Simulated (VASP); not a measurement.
# MnAu (Pm-3m) in VASP: further runs

MnAu is run at these levels: PBEsol; tasks: single point.

All numbers are computed with VASP 6.6.1; they aren't measurements. Logs are shortened: lines on timing, memory, paths and dates and some standing lists are left out, and cuts for length are marked.

## Step 1: The cell of the first run

It takes space group Pm-3m (No. 221, cubic). Conventional cell: a = 3.208 Å, b = 3.208 Å, c = 3.208 Å, α = 90.00°, β = 90.00°, γ = 90.00°. Within 3.7 Å of Mn (site symmetry m-3m) lie 8 Au at 2.78 Å and 6 Mn at 3.21 Å. Au (site symmetry m-3m) has 8 Mn at 2.78 Å and 6 Au at 3.21 Å within 3.7 Å.

## Step 2: Single point, PBEsol, non-collinear spin, typed start, spin-orbit coupling

Contents of INCAR:

```
  PREC = Accurate
  ENCUT = 500
  EDIFF = 1E-6
  ISMEAR = 0
  SIGMA = 0.15
  LREAL = F
  LASPH = T
  NELM = 200
  ALGO = Normal
  ISIF = 2
  LWAVE = F
  LCHARG = F
  MAGMOM = 0 0 4 0 0 0
  LORBIT = 11
  LSORBIT = T
  GGA_COMPAT = F
  LORBMOM = T
  LMAXMIX = 4
  GGA = PS
  NBANDS = 36
```

Contents of KPOINTS:

```
regular mesh
0
Gamma
  4 4 4
```

Contents of POSCAR:

```
MnAu
1.0
    3.2077580700      0.0000000000      0.0000000000
    0.0000000000      3.2077580700      0.0000000000
    0.0000000000      0.0000000000      3.2077580700
Mn Au
1 1
Direct
    0.5000000000      0.5000000000      0.5000000000
    0.0000000000      0.0000000000      0.0000000000
```

Potentials or basis: VASP PAW PBE potentials, release 64 (Mn_pv, Au).

Started as:

```console
$ cat potpaw_PBE.64/Mn_pv/POTCAR potpaw_PBE.64/Au/POTCAR > POTCAR
$ mpirun -np 1 vasp_ncl > vasp.out
```

OUTCAR:

```text
PREC = Accurate
   ENCUT = 500
   EDIFF = 1E-6
   ISMEAR = 0
   LREAL = F
   LASPH = T
   NELM = 200
   ISIF = 2
   LORBIT = 11
   LSORBIT = T
   GGA = PS

 ion  position               nearest neighbor table
   1  0.500  0.500  0.500-   2 2.78   2 2.78   2 2.78   2 2.78   2 2.78   2 2.78   2 2.78   2 2.78

   2  0.000  0.000  0.000-   1 2.78   1 2.78   1 2.78   1 2.78   1 2.78   1 2.78   1 2.78   1 2.78

  LATTYP: Found a simple cubic cell.
 ALAT       =     3.2077580700

  Lattice vectors:

 A1 = (   3.2077580700,   0.0000000000,   0.0000000000)
 A2 = (   0.0000000000,   3.2077580700,   0.0000000000)
 A3 = (   0.0000000000,   0.0000000000,   3.2077580700)

Analysis of symmetry for initial positions (statically):
=====================================================================
 Subroutine PRICEL returns:
 Original cell was already a primitive cell.

 Routine SETGRP: Setting up the symmetry group for a
 simple cubic supercell.

 Subroutine GETGRP returns: Found 48 space group operations
 (whereof 48 operations were pure point group operations)
 out of a pool of 48 trial point group operations.

The static configuration has the point symmetry O_h .

Analysis of symmetry for dynamics (positions and initial velocities):
=====================================================================
 Subroutine PRICEL returns:
 Original cell was already a primitive cell.

 Routine SETGRP: Setting up the symmetry group for a
 simple cubic supercell.

 Subroutine GETGRP returns: Found 48 space group operations
 (whereof 48 operations were pure point group operations)
 out of a pool of 48 trial point group operations.

The dynamic configuration has the point symmetry O_h .

Analysis of structural, dynamic, and magnetic symmetry:
=====================================================================
 Subroutine PRICEL returns:
 Original cell was already a primitive cell.

 Routine SETGRP: Setting up the symmetry group for a
 simple cubic supercell.

 Subroutine GETGRP returns: Found  8 space group operations
 (whereof  8 operations were pure point group operations)
 out of a pool of 48 trial point group operations.

The overall configuration has the point symmetry C_4h.

 Subroutine INISYM returns: Found  8 space group operations
 (whereof  8 operations are pure point group operations),
 and found     1 'primitive' translations

----------------------------------------------------------------------------------------

                                     Primitive cell

  volume of cell :      33.0069

  direct lattice vectors                    reciprocal lattice vectors
     3.207758070  0.000000000  0.000000000     0.311744208  0.000000000  0.000000000
     0.000000000  3.207758070  0.000000000     0.000000000  0.311744208  0.000000000
     0.000000000  0.000000000  3.207758070     0.000000000  0.000000000  0.311744208

  length of vectors
     3.207758070  3.207758070  3.207758070     0.311744208  0.311744208  0.311744208

  position of ions in fractional coordinates (direct lattice)
     0.500000000  0.500000000  0.500000000
     0.000000000  0.000000000  0.000000000

  ion indices of the primitive-cell ions
   primitive index   ion index
                 1           1
                 2           2

----------------------------------------------------------------------------------------

 KPOINTS: regular mesh

Automatic generation of k-mesh.
 Grid dimensions read from file:
 generate k-points for:    4    4    4

 Generating k-lattice:

  Cartesian coordinates                     Fractional coordinates (reciprocal lattice)
[... 88 lines left out ...]
 NGX is ok and might be reduce to    24
   NGX = 11   NGY = 11   NGZ = 11

 number of electron      24.0000037 magnetization      -0.0000000     -0.0000000      4.3229535

 number of electron      24.0000037 magnetization       0.0000000      0.0000000      4.3228676

 number of electron      24.0000037 magnetization       0.0000000     -0.0000000      4.3229114

 Free energy of the ion-electron system (eV)
  ---------------------------------------------------
  ext. energy  EPLUGINS =         0.00000000
  ---------------------------------------------------
  free energy    TOTEN  =       -13.86387413 eV

  energy without entropy =      -13.85124397  energy(sigma->0) =      -13.85755905

 E-fermi :   8.4559     XC(G=0): -12.3643

 val. band max:        8.2968553588   @ k =   0.5000   0.0000   0.0000
 cond. band min:       8.5504648707   @ k =   0.2500   0.2500   0.5000
 fundamental gap:      0.2536095119
 Fermi energy:         8.4558894139

 k-point     1 :       0.0000    0.0000    0.0000
  band No.  band energies     occupation
      1     -42.3241      1.00000
      2     -41.9208      1.00000
      3     -41.4164      1.00000
      4     -37.9382      1.00000
      5     -37.5395      1.00000
      6     -37.1990      1.00000
[... 691 lines left out ...]
     35      15.1841      0.00000
     36      15.2880      0.00000

------------------------ aborting loop because EDIFF is reached ----------------------------------------

  FORCE on cell =-STRESS in cart. coord.  units (eV):
  Direction    XX          YY          ZZ          XY          YZ          ZX
  --------------------------------------------------------------------------------------
  -------------------------------------------------------------------------------------
  Total       -1.2507323     -1.2507323     -1.2512098     -0.0000000      0.0000000      0.0000000
  in kB      -60.7113819    -60.7113819    -60.7345624     -0.0000004      0.0000000      0.0000000
  external PRESSURE =     -60.7191087 kB  Pullay stress =       0.0000000 kB

 VOLUME and BASIS-vectors are now :
 -----------------------------------------------------------------------------
  energy-cutoff  :      500.00
  volume of cell :       33.01
      direct lattice vectors                 reciprocal lattice vectors
     3.207758070  0.000000000  0.000000000     0.311744208  0.000000000  0.000000000
     0.000000000  3.207758070  0.000000000     0.000000000  0.311744208  0.000000000
     0.000000000  0.000000000  3.207758070     0.000000000  0.000000000  0.311744208

 POSITION                                       TOTAL-FORCE (eV/Angst)
 -----------------------------------------------------------------------------------
      1.60388      1.60388      1.60388         0.000000      0.000000      0.000000
      0.00000      0.00000      0.00000         0.000000      0.000000      0.000000
 -----------------------------------------------------------------------------------
    total drift:                                0.000000     -0.000000     -0.000000

  FREE ENERGIE OF THE ION-ELECTRON SYSTEM (eV)
  ---------------------------------------------------
  free  energy   TOTEN  =       -13.8638741264 eV

  energy  without entropy=      -13.8512439682  energy(sigma->0) =      -13.85755905

 orbital moment (x)

 # of ion     p       d       tot
 ----------------------------------------
  1        -0.000  -0.000  -0.000
  2        -0.000  -0.000  -0.000
 ----------------------------------------
           -0.000  -0.000  -0.000

 orbital moment (y)

 # of ion     p       d       tot
 ----------------------------------------
  1         0.000  -0.000  -0.000
  2        -0.000   0.000   0.000
 ----------------------------------------
           -0.000  -0.000  -0.000

 orbital moment (z)

 # of ion     p       d       tot
 ----------------------------------------
  1         0.000   0.006   0.006
  2         0.003   0.037   0.040
 ----------------------------------------
            0.003   0.043   0.046

 Spin-Orbit-Coupling matrix elements

 Ion:    1  E_soc:     -0.0271004
 l=   1
     0.0000000    -0.0037012    -0.0036718
    -0.0037012     0.0000000    -0.0037012
    -0.0036718    -0.0037012     0.0000000
 l=   2
     0.0000000    -0.0001960     0.0000000    -0.0001960    -0.0004472
    -0.0001960     0.0000000    -0.0005741    -0.0001064    -0.0001909
     0.0000000    -0.0005741     0.0000000    -0.0005741     0.0000000
    -0.0001960    -0.0001064    -0.0005741     0.0000000    -0.0001909
    -0.0004472    -0.0001909     0.0000000    -0.0001909     0.0000000
 l=   3
     0.0000000     0.0000000     0.0000000     0.0000000     0.0000000     0.0000000     0.0000000
     0.0000000     0.0000000     0.0000000     0.0000000     0.0000000     0.0000000     0.0000000
     0.0000000     0.0000000     0.0000000     0.0000000     0.0000000     0.0000000     0.0000000
     0.0000000     0.0000000     0.0000000     0.0000000     0.0000000     0.0000000     0.0000000
     0.0000000     0.0000000     0.0000000     0.0000000     0.0000000     0.0000000     0.0000000
     0.0000000     0.0000000     0.0000000     0.0000000     0.0000000     0.0000000     0.0000000
     0.0000000     0.0000000     0.0000000     0.0000000     0.0000000     0.0000000     0.0000000

 Ion:    2  E_soc:     -0.6178197
 l=   1
     0.0000000    -0.0325105    -0.0321723
    -0.0325105     0.0000000    -0.0325105
    -0.0321723    -0.0325105     0.0000000
 l=   2
     0.0000000    -0.0132922     0.0000000    -0.0132922    -0.0561159
    -0.0132922     0.0000000    -0.0431633    -0.0137388    -0.0144755
     0.0000000    -0.0431633     0.0000000    -0.0431633     0.0000000
    -0.0132922    -0.0137388    -0.0431633     0.0000000    -0.0144755
    -0.0561159    -0.0144755     0.0000000    -0.0144755     0.0000000
 l=   3
     0.0000000     0.0000000     0.0000000     0.0000000     0.0000000     0.0000000     0.0000000
     0.0000000     0.0000000     0.0000000     0.0000000     0.0000000     0.0000000     0.0000000
     0.0000000     0.0000000     0.0000000     0.0000000     0.0000000     0.0000000     0.0000000
     0.0000000     0.0000000     0.0000000     0.0000000     0.0000000     0.0000000     0.0000000
     0.0000000     0.0000000     0.0000000     0.0000000     0.0000000     0.0000000     0.0000000
     0.0000000     0.0000000     0.0000000     0.0000000     0.0000000     0.0000000     0.0000000
     0.0000000     0.0000000     0.0000000     0.0000000     0.0000000     0.0000000     0.0000000

 total charge

# of ion       s       p       d       tot
------------------------------------------
    1        0.270   6.219   4.904  11.393
    2        0.669   0.425   8.620   9.715
--------------------------------------------------
tot          0.939   6.644  13.524  21.108

 magnetization (x)

# of ion       s       p       d       tot
------------------------------------------
    1        0.000   0.000   0.000   0.000
    2        0.000   0.000   0.000   0.000
--------------------------------------------------
tot          0.000   0.000   0.000   0.000

 magnetization (y)

# of ion       s       p       d       tot
------------------------------------------
    1        0.000   0.000   0.000   0.000
    2       -0.000   0.000  -0.000  -0.000
--------------------------------------------------
tot          0.000   0.000   0.000   0.000

 magnetization (z)

# of ion       s       p       d       tot
------------------------------------------
    1        0.025   0.029   3.943   3.997
    2       -0.036  -0.013   0.179   0.130
--------------------------------------------------
tot         -0.010   0.016   4.122   4.127
```

Run time: 59 s. Hardware: 1 thread of Intel Xeon 8481C, shared host; peak memory 0.22 GiB.

Results:

- Free energy: -13.8639 eV
- Pressure: -6.1 GPa
- Net moment: 4.32 μB per cell
- Valence electrons inside the program's atomic spheres: Mn 11.39; Au 9.71

Moments on the atoms (μB; x, y, z):
```
Mn  0.00 0.00 4.00
Au  0.00 0.00 0.13
```

Caveat: the k points lie up to 0.49 Å⁻¹ apart; the PAW data sets were made with another functional, which shifts forces and pressure a little.

## Step 3: Single point, PBEsol, non-collinear spin, typed start, spin-orbit coupling

Contents of INCAR:

```
PREC = Accurate ; ENCUT = 500
EDIFF = 1E-6 ; ISMEAR = 0
SIGMA = 0.15 ; LREAL = F
LASPH = T ; NELM = 200
ALGO = Normal ; ISIF = 2
LWAVE = F ; LCHARG = F
MAGMOM = 4 0 0 0 0 0 ; LORBIT = 11
LSORBIT = T ; GGA_COMPAT = F
LORBMOM = T ; LMAXMIX = 4
GGA = PS ; NBANDS = 36
```

KPOINTS is that of step 2.

POSCAR is that of step 2.

Potentials or basis: VASP PAW PBE potentials, release 64 (Mn_pv, Au).

Started as:

```console
$ cat potpaw_PBE.64/Mn_pv/POTCAR potpaw_PBE.64/Au/POTCAR > POTCAR
$ mpirun -np 1 vasp_ncl > vasp.out
```

It took 55 s on 1 thread of Intel Xeon 8481C, shared host; peak memory 0.22 GiB.

Results (log left out):

- Free energy: -13.8639 eV
- Pressure: -6.1 GPa
- Net moment: 4.32 μB per cell
- Valence electrons inside the program's atomic spheres: Mn 11.39; Au 9.71

Moments on the atoms (μB; x, y, z):
```
Mn  4.00 0.00 0.00
Au  0.13 0.00 0.00
```

Caveat: the k points lie up to 0.49 Å⁻¹ apart; the PAW data sets were made with another functional, which shifts forces and pressure a little.

## Step 4: Single point, PBEsol, non-collinear spin, typed start, spin-orbit coupling

Contents of INCAR:

```
PREC = Accurate
ENCUT = 500
EDIFF = 1E-6
ISMEAR = 0
SIGMA = 0.15
LREAL = F
LASPH = T
NELM = 200
ALGO = Normal
ISIF = 2
LWAVE = F
LCHARG = F
MAGMOM = 2.309 2.309 2.309 0 0 0
LORBIT = 11
LSORBIT = T
GGA_COMPAT = F
LORBMOM = T
LMAXMIX = 4
GGA = PS
NBANDS = 36
```

Contents of KPOINTS:

```
Automatic mesh
0
Gamma
  4 4 4
```

POSCAR is that of step 3.

Started as:

```console
$ cat potpaw_PBE.64/Mn_pv/POTCAR potpaw_PBE.64/Au/POTCAR > POTCAR
$ mpirun -np 1 vasp_ncl > vasp.out
```

Wall time 46 s (1 thread of Intel Xeon 8481C, shared host); peak memory 0.21 GiB.

It converged, with:

```
Free energy                                           : -13.8639 eV
Pressure                                              : -6.1 GPa
Net moment                                            : 4.32 μB per cell
Valence electrons inside the program's atomic spheres : Mn 11.39; Au 9.71
```

Moments on the atoms (μB; x, y, z):
```
Mn  2.31 2.31 2.31
Au  0.07 0.07 0.07
```

Caveat: the k points lie up to 0.49 Å⁻¹ apart; the PAW data sets were made with another functional, which shifts forces and pressure a little.
